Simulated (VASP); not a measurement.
# ZrIn (R-3m) in VASP: single point with PBE

Aim: the single point of ZrIn with PBE.

Program: VASP 6.6.1. These are calculated values, not measurements. Logs are shortened: lines on timing, memory, paths and dates and some standing lists are left out, and cuts for length are marked.

## (1) The crystal as given

Symmetry: R-3m, No. 166, trigonal system. Conventional cell: a = 3.228 Å, b = 3.228 Å, c = 15.369 Å, α = 90.00°, β = 90.00°, γ = 120.00°. Zr (site symmetry -3m) is surrounded by 6 In at 3.17 Å and 6 Zr at 3.23 Å. Around In (site symmetry -3m) lie 6 Zr at 3.17 Å and 6 In at 3.23 Å.

The cell comes from a database or a generator and needn't be the stable form of this composition.

## (2) Single point, PBE

Contents of INCAR:

```
PREC = Accurate
ENCUT = 520
EDIFF = 1E-6
ISMEAR = 0
SIGMA = 0.1
LREAL = F
LASPH = T
NELM = 100
ALGO = Fast
ISIF = 2
LWAVE = F
LCHARG = T
GGA = PE
LELF = T
LVHAR = T
NBANDS = 20
```

Contents of KPOINTS:

```
regular mesh
0
Gamma
  15 15 15
```

Contents of POSCAR:

```
ZrIn
1.0
    1.6139707041      0.9318264205      5.1229250515
   -1.6139707041      0.9318264205      5.1229250515
    0.0000000000     -1.8636528410      5.1229250515
Zr In
1 1
Direct
    0.5000000000      0.5000000000      0.5000000000
    0.0000000000      0.0000000000      0.0000000000
```

Potentials or basis: VASP PAW PBE potentials, release 64 (Zr_sv, In_d).

Launch:

```sh
$ cat potpaw_PBE.64/Zr_sv/POTCAR potpaw_PBE.64/In_d/POTCAR > POTCAR
$ mpirun -np 1 vasp_std > vasp.out
```

OUTCAR:

```text
PREC = Accurate
   ENCUT = 520
   EDIFF = 1E-6
   ISMEAR = 0
   LREAL = F
   LASPH = T
   NELM = 100
   ISIF = 2
   GGA = PE

 ion  position               nearest neighbor table
   1  0.500  0.500  0.500-   2 3.17   2 3.17   2 3.17   2 3.17   2 3.17   2 3.17
   2  0.000  0.000  0.000-   1 3.17   1 3.17   1 3.17   1 3.17   1 3.17   1 3.17

  LATTYP: Found a trigonal (rhomboedric) cell.
 ALAT       =     5.4513817510
 COS(alpha) =     0.8246894313

  Lattice vectors:

 A1 = (   1.6139707041,   0.9318264205,   5.1229250515)
 A2 = (  -1.6139707041,   0.9318264205,   5.1229250515)
 A3 = (   0.0000000000,  -1.8636528410,   5.1229250515)

Analysis of symmetry for initial positions (statically):
=====================================================================
 Subroutine PRICEL returns:
 Original cell was already a primitive cell.

 Routine SETGRP: Setting up the symmetry group for a
 trigonal (rhombohedral) supercell.

 Subroutine GETGRP returns: Found 12 space group operations
 (whereof 12 operations were pure point group operations)
 out of a pool of 12 trial point group operations.

The static configuration has the point symmetry D_3d.

Analysis of symmetry for dynamics (positions and initial velocities):
=====================================================================
 Subroutine PRICEL returns:
 Original cell was already a primitive cell.

 Routine SETGRP: Setting up the symmetry group for a
 trigonal (rhombohedral) supercell.

 Subroutine GETGRP returns: Found 12 space group operations
 (whereof 12 operations were pure point group operations)
 out of a pool of 12 trial point group operations.

The dynamic configuration has the point symmetry D_3d.

 Subroutine INISYM returns: Found 12 space group operations
 (whereof 12 operations are pure point group operations),
 and found     1 'primitive' translations

----------------------------------------------------------------------------------------

                                     Primitive cell

  volume of cell :      46.2274

  direct lattice vectors                    reciprocal lattice vectors
     1.613970704  0.931826420  5.122925052     0.309794966  0.178860207  0.065066994
    -1.613970704  0.931826420  5.122925052    -0.309794966  0.178860207  0.065066994
     0.000000000 -1.863652841  5.122925052     0.000000000 -0.357720414  0.065066994

  length of vectors
     5.451381751  5.451381751  5.451381751     0.363589891  0.363589891  0.363589891

  position of ions in fractional coordinates (direct lattice)
     0.500000000  0.500000000  0.500000000
     0.000000000  0.000000000  0.000000000

  ion indices of the primitive-cell ions
   primitive index   ion index
                 1           1
                 2           2

----------------------------------------------------------------------------------------

 KPOINTS: regular mesh

Automatic generation of k-mesh.
 Grid dimensions read from file:
 generate k-points for:   15   15   15

 Generating k-lattice:

  Cartesian coordinates                     Fractional coordinates (reciprocal lattice)
     0.020652998  0.011924014  0.004337800     0.066666667  0.000000000  0.000000000
    -0.020652998  0.011924014  0.004337800     0.000000000  0.066666667  0.000000000
     0.000000000 -0.023848028  0.004337800     0.000000000  0.000000000  0.066666667

  Length of vectors
     0.024239326  0.024239326  0.024239326

  Shift w.r.t. Gamma in fractional coordinates (k-lattice)
     0.000000000  0.000000000  0.000000000

 Subroutine IBZKPT returns following result:
 ===========================================

 Found    344 irreducible k-points:

 Following reciprocal coordinates:
            Coordinates               Weight
  0.000000  0.000000  0.000000      1.000000
  0.066667 -0.000000  0.000000      6.000000
  0.133333  0.000000  0.000000      6.000000
  0.200000 -0.000000 -0.000000      6.000000
  0.266667  0.000000  0.000000      6.000000
  0.333333  0.000000  0.000000      6.000000
[... 16 lines left out ...]
  0.133333  0.133333  0.000000      6.000000
  0.200000  0.133333  0.000000     12.000000
 [... further k-points ...]
   k-points           NKPTS =    344   k-points in BZ     NKDIM =    344   number of bands    NBANDS=     20
   number of dos      NEDOS =    301   number of ions     NIONS =      2
   total plane-waves  NPLWV =  74088
   dimension x,y,z NGX =    42 NGY =   42 NGZ =   42
   dimension x,y,z NGXF=    84 NGYF=   84 NGZF=   84
   ions per type =               1   1
   NGX,Y,Z   is equivalent  to a cutoff of  12.81, 12.81, 12.81 a.u.
   NGXF,Y,Z  is equivalent  to a cutoff of  25.62, 25.62, 25.62 a.u.
 SYSTEM =  unknown system
   PREC   = accura    normal or accurate (medium, high low for compatibility)
   ISTART =      0    job   : 0-new  1-cont  2-samecut
   ICHARG =      2    charge: 1-file 2-atom 10-const
   ISPIN  =      1    spin polarized calculation?
   LNONCOLLINEAR =      F non collinear calculations
   LSORBIT =      F    spin-orbit coupling
   LASPH  =      T    aspherical Exc in radial PAW
   ENCUT  =  520.0 eV  38.22 Ry    6.18 a.u.  10.14 10.14 10.14*2*pi/ulx,y,z
   NELM   =    100;   NELMIN=  2; NELMDL= -5     # of ELM steps
   EDIFF  = 0.1E-05   stopping-criterion for ELM
   LREAL  =      F    real-space projection
   EDIFFG = 0.1E-04   stopping-criterion for IOM
   NSW    =      0    number of steps for IOM
   IBRION =     -1    ionic relax: 0-MD 1-quasi-New 2-CG
   NFREE  =      0    steps in history (QN), initial steepest desc. (CG)
   ISIF   =      2    stress and relaxation
   ISYM   =      2    0-nonsym 1-usesym 2-fastsym
   POTIM  = 0.5000    time-step for ionic-motion
   TEBEG  =    0.0;   TEEND  =   0.0 temperature during run
   PSTRESS=    0.0 pullay stress
   NELECT =      25.0000    total number of electrons
   NUPDOWN=      -1.0000    fix difference up-down
   EMIN   =  10.00;   EMAX   =-10.00  energy-range for DOS
   EFERMI =   0.00;   METHOD = LEGACY
   ISMEAR =     0;   SIGMA  =   0.10  broadening in eV -4-tet -1-fermi 0-gaus
   EFERMI_NEDOS =   21; number of points for ismear=-14 and -15
   IALGO  =     68    algorithm
   IMIX   =      4    mixing-type and parameters
     AMIX     =   0.40;   BMIX     =  1.00
     AMIX_MAG =   1.60;   BMIX_MAG =  1.00
  volume/ion in A,a.u.               =      23.11       155.98
  Fermi-wavevector in a.u.,A,eV,Ry     =   1.333792  2.520502 24.204789  1.779002
  Thomas-Fermi vector in A             =   2.462623
   LORBIT       =      0    0 simple, 1 ext, 2 COOP (PROOUT), +10 PAW based schemes
   GGA     = PE    functional components
   LHFCALC =     F    Hartree Fock is set to
   AEXX    =    0.0000 exact exchange contribution
   IVDW    =     0    specifies the selected vdW correction
   LEPSILON=     F    determine dielectric tensor
   LRPA    =     F    only Hartree local field effects (RPA)
 non-spin polarized calculation
 RMM-DIIS sequential band-by-band and
 Gauss-broadening in eV      SIGMA  =   0.10
  energy-cutoff  :      520.00
  volume of cell :       46.23
 maximum number of plane-waves:      1268
 NGX is ok and might be reduce to    42
   NGX = 21   NGY = 21   NGZ = 21

 number of electron      24.9999998 magnetization

 Free energy of the ion-electron system (eV)
  ---------------------------------------------------
  ext. energy  EPLUGINS =         0.00000000
  ---------------------------------------------------
  free energy    TOTEN  =       -11.42791014 eV

  energy without entropy =      -11.41961275  energy(sigma->0) =      -11.42376144

 E-fermi :   8.8490     XC(G=0): -10.9981

 val. band max:        8.8417055875   @ k =  -0.4667   0.3333   0.0667
 cond. band min:       8.8572823901   @ k =  -0.3333  -0.3333   0.1333
 fundamental gap:      0.0155768026
 Fermi energy:         8.8490311028

 k-point     1 :       0.0000    0.0000    0.0000
  band No.  band energies     occupation
      1     -40.0329      2.00000
      2     -18.1780      2.00000
      3     -17.6564      2.00000
      4     -17.6564      2.00000
      5      -5.5177      2.00000
      6      -5.5177      2.00000
[... 12 lines left out ...]
     19      18.9387      0.00000
     20      19.1624      0.00000

 k-point     2 :       0.0667   -0.0000    0.0000
  band No.  band energies     occupation
      1     -40.0293      2.00000
      2     -18.1736      2.00000
      3     -17.6872      2.00000
      4     -17.6634      2.00000
      5      -5.5238      2.00000
      6      -5.5019      2.00000
[... 12 lines left out ...]
     19      18.8336      0.00000
     20      19.3674      0.00000

 k-point     3 :       0.1333    0.0000    0.0000
  band No.  band energies     occupation
      1     -40.0191      2.00000
      2     -18.1610      2.00000
      3     -17.7733      2.00000
      4     -17.6830      2.00000
      5      -5.5442      2.00000
      6      -5.4568      2.00000
[... 12 lines left out ...]
     19      18.5528      0.00000
     20      19.5200      0.00000

 k-point     4 :       0.2000   -0.0000   -0.0000
  band No.  band energies     occupation
      1     -40.0040      2.00000
      2     -18.1424      2.00000
      3     -17.8983      2.00000
      4     -17.7119      2.00000
      5      -5.5752      2.00000
      6      -5.3898      2.00000
[... 12 lines left out ...]
     19      18.1761      0.00000
     20      19.0857      0.00000

 k-point     5 :       0.2667    0.0000    0.0000
  band No.  band energies     occupation
      1     -39.9866      2.00000
      2     -18.1209      2.00000
      3     -18.0388      2.00000
      4     -17.7447      2.00000
      5      -5.6112      2.00000
      6      -5.3526      2.00000
[... 12 lines left out ...]
     19      17.7864      0.00000
     20      18.4752      0.00000
[... 353 lines left out ...]
      6      -5.4552      2.00000
[... 12 lines left out ...]
     19      17.5407      0.00000
     20      20.0866      0.00000

 k-point    22 :      -0.0667    0.0667    0.0000
  band No.  band energies     occupation
      1     -40.0224      2.00000
      2     -18.1649      2.00000
      3     -17.7446      2.00000
      4     -17.6777      2.00000
      5      -5.5296      2.00000
      6      -5.4909      2.00000
[... 12 lines left out ...]
     19      18.2292      0.00000
     20      19.7887      0.00000

 k-point    23 :       0.1333    0.1333    0.0000
  band No.  band energies     occupation
      1     -40.0191      2.00000
      2     -18.1614      2.00000
      3     -17.7734      2.00000
      4     -17.6830      2.00000
      5      -5.5437      2.00000
      6      -5.4567      2.00000
[... 12 lines left out ...]
     19      18.2178      0.00000
     20      19.6765      0.00000

 k-point    24 :       0.2000    0.1333    0.0000
  band No.  band energies     occupation
      1     -40.0097      2.00000
      2     -18.1499      2.00000
      3     -17.8473      2.00000
      4     -17.7047      2.00000
      5      -5.5489      2.00000
      6      -5.4557      2.00000
[... 12 lines left out ...]
     19      17.2982      0.00000
     20      20.2627      0.00000

 [... further k-points ...]

------------------------ aborting loop because EDIFF is reached ----------------------------------------

  FORCE on cell =-STRESS in cart. coord.  units (eV):
  Direction    XX          YY          ZZ          XY          YZ          ZX
  --------------------------------------------------------------------------------------
  -------------------------------------------------------------------------------------
  Total        0.0002398      0.0002398      0.0188458      0.0000000      0.0000000      0.0000000
  in kB        0.0083118      0.0083118      0.6531696      0.0000000      0.0000000      0.0000000
  external PRESSURE =       0.2232644 kB  Pullay stress =       0.0000000 kB

 VOLUME and BASIS-vectors are now :
 -----------------------------------------------------------------------------
  energy-cutoff  :      520.00
  volume of cell :       46.23
      direct lattice vectors                 reciprocal lattice vectors
     1.613970704  0.931826420  5.122925052     0.309794966  0.178860207  0.065066994
    -1.613970704  0.931826420  5.122925052    -0.309794966  0.178860207  0.065066994
     0.000000000 -1.863652841  5.122925052     0.000000000 -0.357720414  0.065066994

 POSITION                                       TOTAL-FORCE (eV/Angst)
 -----------------------------------------------------------------------------------
      0.00000      0.00000      7.68439        -0.000000     -0.000000      0.000000
      0.00000      0.00000      0.00000         0.000000      0.000000      0.000000
 -----------------------------------------------------------------------------------
    total drift:                                0.000000      0.000000     -0.000000

  FREE ENERGIE OF THE ION-ELECTRON SYSTEM (eV)
  ---------------------------------------------------
  free  energy   TOTEN  =       -11.4279101400 eV

  energy  without entropy=      -11.4196127450  energy(sigma->0) =      -11.42376144
```

Run time: 16 min. Hardware: 1 thread of Intel Xeon Platinum 8488C (Sapphire Rapids), shared host; peak memory 0.51 GiB.

What came out:

- Free energy: -11.4279 eV
- Pressure: 0.0 GPa
- Band gap on the k mesh: none (metal or under the smearing width)
